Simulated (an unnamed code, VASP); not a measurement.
# ZnAu: VASP beside the unnamed code

Wanted: the spread between two codes on one cell, functional and k mesh. The cell is taken from a series of runs on this material, whose earlier steps may have relaxed, scaled, displaced or heated it; both programs get it as it stands.

Program: the unnamed code. Level of theory: plane waves, with VASP 6.6.1 beside it; PBEsol with D3(BJ). Results are calculated unless marked as measured.

## 1. Set-up

The structure is cubic, space group Pm-3m (No. 221). The conventional cell has a = 3.147 Å, b = 3.147 Å, c = 3.147 Å, α = 90.00°, β = 90.00°, γ = 90.00°. Nearest to Zn lie 8 Au at 2.73 Å. Au has 8 Zn at 2.73 Å nearest. Farther neighbours are not listed.

As a file:

```
Zn Au
1.0
     3.14700    0.00000    0.00000
     0.00000    3.14700    0.00000
     0.00000    0.00000    3.14700
Zn Au
1 1
Direct
  0.50000 0.50000 0.50000
  0.00000 0.00000 0.00000
```

## 2. VASP: relaxation of cell and atoms, PBEsol with D3(BJ)

The relaxed volume is the usual yardstick between codes: in a stiff, nearly cubic crystal its relative difference is about their pressure difference at one cell divided by the bulk modulus.

Lines of VASP's logs that name or quote its potential files are left out.

INCAR

```
SYSTEM = ZnAu
  PREC = Accurate
  ENCUT = 600
  EDIFF = 1E-6
  ISMEAR = 0
  SIGMA = 0.1
  LREAL = .False.
  LASPH = .True.
  NELM = 60
  ALGO = Normal
  ISIF = 3
  LWAVE = .False.
  LCHARG = .False.
  GGA = PS
  IVDW = 12
  IBRION = 2
  NSW = 80
  EDIFFG = -0.005
```

POSCAR

```
ZnAu
1.0
    3.1470000000      0.0000000000      0.0000000000
    0.0000000000      3.1470000000      0.0000000000
    0.0000000000      0.0000000000      3.1470000000
Zn Au
1 1
Direct
    0.5000000000      0.5000000000      0.5000000000
    0.0000000000      0.0000000000      0.0000000000
```

KPOINTS

```
regular mesh
0
Gamma
  12 12 12
  0 0 0
```

Potentials, in the order of the species: Zn and Au (PBE family, release 64).

Run with:

```sh
$ mpirun -np 1 vasp_std > vasp.out
```

Numbers of over 12 decimals in the logs are rounded to 6 here.

Log:

```text
[banner, memory and clock lines left out]
POSCAR found type information on POSCAR ZnAu
 POSCAR found :  2 types and       2 ions
|                                                                             |
|                                                                             |
|     You enforced a specific xc type in the INCAR file but a different       |
|     [... a line on the potential file left out ...]
|     I HOPE YOU KNOW WHAT YOU ARE DOING!                                     |
|                                                                             |

 LDA part: xc-table for (Slater+PW92), standard interpolation
 POSCAR, INCAR and KPOINTS ok, starting setup
 FFT: planning ... GRIDC
 FFT: planning ... GRID_SOFT
 FFT: planning ... GRID
 WAVECAR not read
 entering main loop
N       E                     dE             d eps       ncg     rms          rms(c)
DAV:   1     0.134688740538E+03    0.13469E+03   -0.12851E+04  2600   0.220E+03
DAV:   2    -0.193606361948E+01   -0.13662E+03   -0.13213E+03  2632   0.370E+02
DAV:   3    -0.649374796774E+01   -0.45577E+01   -0.45389E+01  3073   0.747E+01
DAV:   4    -0.652123486434E+01   -0.27487E-01   -0.27484E-01  2912   0.506E+00
DAV:   5    -0.652155406605E+01   -0.31920E-03   -0.31920E-03  3136   0.556E-01    0.874E+00
DAV:   6    -0.599111159092E+01    0.53044E+00   -0.18790E+00  2611   0.173E+01    0.537E+00
DAV:   7    -0.596279639565E+01    0.28315E-01   -0.40761E-02  3444   0.388E+00    0.288E+00
DAV:   8    -0.595272239702E+01    0.10074E-01   -0.83912E-03  3279   0.118E+00    0.118E-01
DAV:   9    -0.595274856821E+01   -0.26171E-04   -0.37781E-04  2906   0.250E-01    0.608E-02
DAV:  10    -0.595275468848E+01   -0.61203E-05   -0.22563E-05  3025   0.619E-02    0.159E-02
DAV:  11    -0.595275479415E+01   -0.10568E-06   -0.32230E-06  2269   0.258E-02
   1 F= -.69645626E+01 E0= -.69634457E+01  d E =-.696456E+01
[...]
2 F= -.69565094E+01 E0= -.69555294E+01  d E =0.805323E-02
[...]
3 F= -.70051129E+01 E0= -.70041335E+01  d E =-.405503E-01
       N       E                     dE             d eps       ncg     rms          rms(c)
DAV:   1    -0.593652383773E+01    0.82364E-03   -0.48966E-03  2569   0.136E+00    0.119E-01
DAV:   2    -0.593621958309E+01    0.30425E-03   -0.98077E-04  2947   0.787E-01    0.429E-02
DAV:   3    -0.593620017421E+01    0.19409E-04   -0.45569E-05  2562   0.773E-02    0.277E-02
DAV:   4    -0.593619553622E+01    0.46380E-05   -0.23304E-06  2158   0.592E-02    0.128E-02
DAV:   5    -0.593619428888E+01    0.12473E-05   -0.19363E-06  1888   0.214E-02    0.118E-03
DAV:   6    -0.593619427438E+01    0.14498E-07   -0.48852E-07  1281   0.128E-02
   4 F= -.70051172E+01 E0= -.70041391E+01  d E =-.405546E-01
[... lines that VASP prints between these steps are left out, but for these:]
 ZBRENT: interpolating
 reached required accuracy - stopping structural energy minimisation
```

Hardware: 1 MPI rank of an x86-64 processor (model not recorded), shared host.

Parts of OUTCAR (step 2):

```text
 ion  position               nearest neighbor table
   1  0.500  0.500  0.500-   2 2.73   2 2.73   2 2.73   2 2.73   2 2.73   2 2.73   2 2.73   2 2.73

   2  0.000  0.000  0.000-   1 2.73   1 2.73   1 2.73   1 2.73   1 2.73   1 2.73   1 2.73   1 2.73

----------------------------------------------------------------------------------------

  volume of cell :      31.1667

  direct lattice vectors                    reciprocal lattice vectors
     3.147000000  0.000000000  0.000000000     0.317762949  0.000000000  0.000000000
     0.000000000  3.147000000  0.000000000     0.000000000  0.317762949  0.000000000
     0.000000000  0.000000000  3.147000000     0.000000000  0.000000000  0.317762949

 Following reciprocal coordinates:
            Coordinates               Weight
  0.000000  0.000000  0.000000      1.000000
  0.083333  0.000000  0.000000      6.000000
  0.166667  0.000000  0.000000      6.000000
  0.250000  0.000000  0.000000      6.000000
  0.333333  0.000000  0.000000      6.000000
  0.416667  0.000000  0.000000      6.000000
  0.500000  0.000000  0.000000      3.000000
  0.083333  0.083333  0.000000     12.000000
  0.166667  0.083333  0.000000     24.000000
  0.250000  0.083333  0.000000     24.000000
  0.333333  0.083333  0.000000     24.000000
  0.416667  0.083333  0.000000     24.000000
  0.500000  0.083333  0.000000     12.000000
  0.166667  0.166667  0.000000     12.000000
  0.250000  0.166667  0.000000     24.000000
  0.333333  0.166667  0.000000     24.000000
  0.416667  0.166667  0.000000     24.000000
[...]
15      18.4791      0.00000

 k-point    12 :       0.4167    0.0833    0.0000
  band No.  band energies     occupation
      1      -0.8800      2.00000
      2      -0.2915      2.00000
      3      -0.2085      2.00000
      4       0.0181      2.00000
      5       0.1383      2.00000
      6       0.1891      2.00000
      7       1.6106      2.00000
      8       1.8755      2.00000
      9       2.5910      2.00000
     10       2.8095      2.00000
     11       3.5854      2.00000
     12       5.6295      2.00000
     13      15.8361      0.00000
     14      17.6009      0.00000
     15      18.0434      0.00000

 k-point    13 :       0.5000    0.0833    0.0000
  band No.  band energies     occupation
      1      -0.4508      2.00000
      2      -0.3655      2.00000
      3      -0.1750      2.00000
      4       0.0264      2.00000
      5       0.1880      2.00000
      6       0.2284      2.00000
      7       1.5733      2.00000
      8       1.6677      2.00000
      9       2.5265      2.00000
     10       2.8257      2.00000
     11       3.5719      2.00000
     12       5.2288      2.00000
     13      16.8587      0.00000
     14      17.3389      0.00000
     15      18.8057      0.00000

 k-point    14 :       0.1667    0.1667    0.0000
  band No.  band energies     occupation
      1      -2.6003      2.00000
      2      -0.5713      2.00000
      3      -0.4856      2.00000
      4      -0.0468      2.00000
      5       0.0425      2.00000
      6       0.1616      2.00000
      7       1.9460      2.00000
      8       2.1580      2.00000
      9       3.0044      2.00000
     10       3.2048      2.00000
     11       3.6736      2.00000
     12      10.6729      0.00000
     13      10.7768      0.00000
     14      14.4123      0.00000
     15      18.8240      0.00000

 [... further k-points ...]

------------------------ aborting loop because EDIFF is reached ----------------------------------------

 Edisp (eV)   -1.06892

 E8    (eV) :    -0.7093

  FORCE on cell =-STRESS in cart. coord.  units (eV):
  Direction    XX          YY          ZZ          XY          YZ          ZX
  --------------------------------------------------------------------------------------
  augment   106.74487   106.74487   106.74487     0.00000     0.00000     0.00000
  -------------------------------------------------------------------------------------
  Total       0.00651     0.00651     0.00651     0.00000     0.00000    -0.00000
  in kB       0.35322     0.35322     0.35322     0.00000     0.00000    -0.00000
  external pressure =        0.35 kB  Pullay stress =        0.00 kB

 VOLUME and BASIS-vectors are now :
 -----------------------------------------------------------------------------
  energy-cutoff  :      600.00
  volume of cell :       29.53
      direct lattice vectors                 reciprocal lattice vectors
     3.090946562  0.000000000 -0.000000000     0.323525490  0.000000000  0.000000000
    -0.000000000  3.090946562  0.000000000    -0.000000000  0.323525490  0.000000000
    -0.000000000 -0.000000000  3.090946562     0.000000000 -0.000000000  0.323525490

 POSITION                                       TOTAL-FORCE (eV/Angst)
 -----------------------------------------------------------------------------------
      1.54547      1.54547      1.54547        -0.000000     -0.000000      0.000000
      0.00000      0.00000      0.00000         0.000000      0.000000      0.000000
 -----------------------------------------------------------------------------------
    total drift:                                0.000000      0.000000      0.000000

  FREE ENERGIE OF THE ION-ELECTRON SYSTEM (eV)
  ---------------------------------------------------
  free  energy   TOTEN  =        -7.0051172196 eV

  energy  without entropy=       -7.0031609914  energy(sigma->0) =       -7.00413911

 reached required accuracy - stopping structural energy minimisation

[... 10 further parts left out ...]
```

## 3. The unnamed code: relaxation of cell and atoms, PBEsol with D3(BJ)

The unnamed code runs on its default PAW (the set named soft_2) files.

The same cell, functional, mesh and smearing now go to the unnamed code, which takes its cutoff from its data sets.

input.yaml

```yaml
crystal:
  lattice:
    - [3.147, 0.0, 0.0]
    - [0.0, 3.147, 0.0]
    - [0.0, 0.0, 3.147]
  atoms:
    - { symbol: Zn, position: [0.5, 0.5, 0.5] }
    - { symbol: Au, position: [0.0, 0.0, 0.0] }
kpoints:
  mp_grid: { grid: [12, 12, 12] }
hamiltonian:
  xc: pbesol
  dispersion: d3bj
scf:
  occupations: { method: gaussian, width: 0.1 }
output:
  forces: true
  stress: true
  eigenvalues: true
relax:
  adjacent_minimum: "off"
  f_tol: 0.005
  max_steps: 60
  cell: { stress_tol: 0.03 }
```

Run with:

```sh
$ dft run input.yaml --threads 4 --pin off --max-ram 8192MiB --backend cpu --events-out ev --progress --plain --runs-dir out
```

Log:

```text
Engine: dft, aarch64-unknown-linux-gnu
Pseudopotentials: kind: paw
Pseudopotential: Zn, paw, valence charge 12, recommended cutoff 420 eV (normal), Zn.paw
Pseudopotential: Au, paw, valence charge 19, recommended cutoff 420 eV (normal), Au.paw
Functional definition: PBEsol
  exchange = pbesol_x
  correlation = pbesol_c
Crystal: 2 atoms, lattice volume = 31.167 Å³
Basis set: ecut = 420 eV, 619 PW (Γ), exchange–correlation on 48×48×48 points (8 copies of the dense FFT grid, shifted against one another)
Bands: 20, of which v1, the nominal top of the filled ones, is band 16 counted from 1 (15 counted from 0)
Symmetry: 48 space group operations
Space group: Pm-3m (ITA 221), of the structure as read, at distance tolerance 3.1e-5 Å
k-points: 84 of 1728
Non-local potential: Zn, projectors of the file, l = 0: 2, l = 1: 2, l = 2: 3, l = 3: 1
Non-local potential: Au, projectors of the file, l = 0: 3, l = 1: 2, l = 2: 2, l = 3: 1
PAW form: soft (Blöchl's): semilocal exchange-correlation on the pseudo side does not see the compensation charge
PAW frozen core: Zn, regenerated for the run's functional, and the local potential with it (the file was generated under x = pbe(κ = 0.804, μ = 0.219515), c = pbe(β = 0.066725))
PAW frozen core: Au, regenerated for the run's functional, and the local potential with it (the file was generated under x = pbe(κ = 0.804, μ = 0.219515), c = pbe(β = 0.066725))
PAW one-centre angular grid: Zn, 590 points (default); XC on 64 Gauss nodes
PAW one-centre angular grid: Au, 590 points (default); XC on 64 Gauss nodes
Initial density: superposition of atomic densities (neutral atoms: chi_scale 0, normalization atom), corrected by the library's trained network
Initial wavefunctions: pseudopotential atomic-orbital guess
Functional: x = pbesol(κ = 0.804, μ = 0.123457), c = pbesol(β = 0.046)
SCF iter   1: F=—  HF=-16289.465080 eV  |F-HF|=—  |Δ(HF+E_count)|=         —  Δρ=4.87e-3  dr2=4.44e-3  ethr=1.77e-3  ⟨swp⟩=5.1  Hψ=7008  notcnv=0
preconditioner: auto → none  [insulator: Δε(μ)=0.153 eV  Ē_g=12.653 eV  σ=0.100 eV  W_gap=0.58  n_scr=6 (ndim 8)  ℏωp=31.9 eV  f_vac=0.000  D(μ)=0.44/eV (n_scr^D=0)  ε∞_Penn≈7.4]
SCF iter   2: F=—  HF=-16289.464975 eV  |F-HF|=—  |Δ(HF+E_count)|=   1.04e-4  Δρ=1.72e-3  dr2=5.02e-4  ethr=1.43e-5  ⟨swp⟩=2.0  Hψ=3352  notcnv=0  defer=7
SCF iter   3: F=—  HF=-16289.464668 eV  |F-HF|=—  |Δ(HF+E_count)|=   3.08e-4  Δρ=8.34e-4  dr2=6.31e-5  ethr=1.62e-6  ⟨swp⟩=2.0  Hψ=2591  notcnv=0  defer=7
SCF iter   4: F=—  HF=-16289.464677 eV  |F-HF|=—  |Δ(HF+E_count)|=   9.66e-6  Δρ=3.34e-4  dr2=3.62e-5  ethr=2.04e-7  ⟨swp⟩=2.0  Hψ=2941  notcnv=0  defer=7
SCF iter   5: F=—  HF=-16289.464667 eV  |F-HF|=—  |Δ(HF+E_count)|=   1.00e-5  Δρ=3.81e-5  dr2=1.66e-7  ethr=1.17e-7  ⟨swp⟩=2.0  Hψ=2427  notcnv=0  defer=7
SCF iter   6: F=-16289.464667 eV  HF=-16289.464667 eV  |F-HF|=1.93e-9  |Δ(HF+E_count)|=   7.06e-8  Δρ=1.23e-5  dr2=2.12e-8  ethr=3.23e-10  ⟨swp⟩=5.8  Hψ=7131  notcnv=0
SCF 1 converged in 6 iterations: F = -16289.464667 eV  dr2 = 2.12e-8
  greatest PAW one-centre occupation: 1.001 electrons in one spin orbital (limit 2), on the Au atom at site 1 (counted from 0), in its partial waves of l = 0
relax step   1: F+E_penalty+E_count = -16289.46466739 eV  Δ(F+E_penalty+E_count) = +0.000e0 eV  max|allowed force component| = 3.662e-29 eV/Å  Δτ_max = 0.0000 Å  P = -7.728 GPa  Ω = 31.167 Å³  (6 SCF iters, dr2 threshold 1.00e-7 eV, accepted)
[...]
relax step   2: F+E_penalty+E_count = -16289.48918764 eV  Δ(F+E_penalty+E_count) = -2.452e-2 eV  max|allowed force component| = 4.635e-30 eV/Å  Δτ_max = 0.0000 Å  P = +6.361 GPa  Ω = 28.468 Å³  energy of the carried Pulay correction = +1.491e-3 eV  (6 SCF iters, dr2 threshold 2.00e-7 eV, accepted)
[...]
relax step   3: F+E_penalty+E_count = -16289.50792851 eV  Δ(F+E_penalty+E_count) = -1.874e-2 eV  max|allowed force component| = 5.588e-30 eV/Å  Δτ_max = 0.0000 Å  P = -0.702 GPa  Ω = 29.626 Å³  energy of the carried Pulay correction = +8.348e-4 eV  (6 SCF iters, dr2 threshold 2.00e-7 eV, accepted)
[...]
relax step   4: F+E_penalty+E_count = -16289.50828347 eV  Δ(F+E_penalty+E_count) = -3.550e-4 eV  max|allowed force component| = 1.841e-30 eV/Å  Δτ_max = 0.0000 Å  P = -0.007 GPa  Ω = 29.499 Å³  energy of the carried Pulay correction = +9.059e-4 eV  (5 SCF iters, dr2 threshold 2.00e-7 eV, accepted)
[...]
relax step   5: F+E_penalty+E_count = -16289.50732737 eV  Δ(F+E_penalty+E_count) = +9.561e-4 eV  max|allowed force component| = 2.465e-30 eV/Å  Δτ_max = 0.0000 Å  P = +0.000 GPa  Ω = 29.499 Å³  stress off target by 4.07e-4 GPa  SCF on the basis re-selected at this cell (its energy is not comparable with the rows above)  (6 SCF iters)
basis re-selected at this cell: Δ(F+E_penalty+E_count) = +9.561e-4 eV, ΔP = +0.008 GPa vs the last step (what re-selecting the basis moved, of the pressure what is left beyond the Pulay correction that the steps carried, after the strain that the cell walked since its last selection, with what the two solves' SCF thresholds leave and, on support functions, any second-order correction that the steps lacked; it is no m [...]
SCF converged after 6 iterations
Free energy (F): -16289.507327 eV
Harris-Foulkes:  -16289.507327 eV  (|F-HF|=3.64e-12)
Internal energy: -16289.505377 eV  (E = F + TS)
E sigma→0 (E₀):  -16289.506352 eV
Entropy (-TS):   -0.001950 eV (-0.975 meV/atom)
Fermi energy:    18.195208 eV
--- Per-component energies (eV) ---
  E_band       = -138.820254
  E_kinetic    = 738.153889
  E_local      = -3135.345799  (includes V_loc(G=0)·N_el)
  E_nonlocal   = 690.123944
  E_hartree    = 1327.720670
  E_xc         = -364.342071
  E_vxc        = -329.895060  (∫ρ·V_xc dr)
  E_paw        = -11354.998474  (= ΣΔE_a)
  E_vpaw       = -757.299520  (= ΣTr[D̂ρ^β])
  E_aug_tail   = 0.000972  (compensation charges beyond the density's cutoff)
  E_ewald      = -4190.854936
  E_disp       = -1.070407  (pairwise vdW)
  E_core_change = 1.106834  (= ΣΔE_core)
  E_smearing   = -0.001950  (= −TS)
  E_closure    = 0.000000  (closes the sum)
  Σ components = -16289.507327   (vs F -16289.507327, Δ=0.00e0)
--- Forces (eV/Å), atoms counted from 1 ---
  atom   1  Zn     0.00000000     0.00000000    -0.00000000
  atom   2  Au     0.00000000    -0.00000000     0.00000000
  max |Σ_I F_I| component: 5.59e-30 eV/Å
--- Stress (GPa, compression-positive) ---
        0.000407       0.000000       0.000000
        0.000000       0.000407       0.000000
        0.000000       0.000000       0.000407
  P = ⅓ Tr σ = 0.0004 GPa (0.004 kbar)
--- Band table (eV; the first three rows and the last of 84) ---
  k-point 0: bands = [... 12 lower, 14.3312, 14.3312, 14.3312, 23.1525, 23.1525, 23.1525, 27.6814, 30.6017]
  k-point 1: bands = [... 12 lower, 14.2237, 14.2237, 14.3183, 22.2224, 23.4042, 23.4042, 28.2341, 30.4390]
  k-point 2: bands = [... 12 lower, 13.9470, 13.9470, 14.2823, 20.4529, 24.1132, 24.1132, 28.7762, 30.0200]
  k-point 83: bands = [... 12 lower, 15.0075, 15.0075, 19.6593, 21.9232, 21.9232, 21.9232, 22.0332, 24.3088]
--- Relaxed structure (4 steps of the walk, 4 accepted, 1 SCFs on fresh bases) ---
  F+E_penalty+E_count = -16289.50732737 eV   max|allowed force component| = 2.465e-30 eV/Å   (the final SCF, on the basis selected at the relaxed cell)
  cell:  # Å, volume = 29.4986 Å³
    - [3.089826, 0, 0]
    - [0, 3.089826, 0]
    - [0, 0, 3.089826]
  atoms:
    - { symbol: Zn, position: [0.5, 0.5, 0.5] }
    - { symbol: Au, position: [0, 0, 0] }
```

Wall time 4.7 s (4 threads of Arm Neoverse V1, shared host); peak memory 0.38 GiB.

## 4. Comparison

Known differences besides the potentials themselves: the data sets hold 31 valence electrons in the unnamed code (on its default PAW (the set named soft_2) files) and 23 in VASP; the cutoff is 420 eV in the unnamed code and 600 eV in VASP; the unnamed code makes its cores anew for this functional, VASP keeps those of its PBE data sets; the unnamed code adds a Pulay correction to the stress that steers its cell, VASP none. Total energies have different zeros and are not compared.

The two programs side by side:

```csv
quantity,unnamed code,VASP,difference
volume (Å³),29.50,29.53,-0.11 %
"edge a after relaxation, in the typed setting (Å)",3.090,3.091,-0.04 %
```

## 5. Outcome

```
difference in volume (relaxation of cell and atoms, PBEsol with D3(BJ)) : -0.11 %
```

**Reading.** The difference in volume is -0.11 % (relaxation of cell and atoms, PBEsol with D3(BJ)), within the 1.2 % picked in this series as the mark of a large difference, as far as the stopping tolerances let one tell. The data sets hold unlike numbers of valence electrons (31 in the unnamed code and 23 in VASP), so part of the differences may come from the potentials. How closely two codes agree says nothing of how well the functional describes the real material.

[Lines on the potential files, build, host, timing and source positions are cut from VASP's logs without a mark.]

[Logs are printed without paths, hosts, clocks, repeated set-up lines and the standing remarks that a program may print on its own settings, such as how far it seeks lower states.]

[Hosts, paths, dates, database ids (printed as entryN), source tags and the programs' standing remarks are cut or masked in the printed files.]

[VASP runs that did not converge can be left out without a line of their own.]
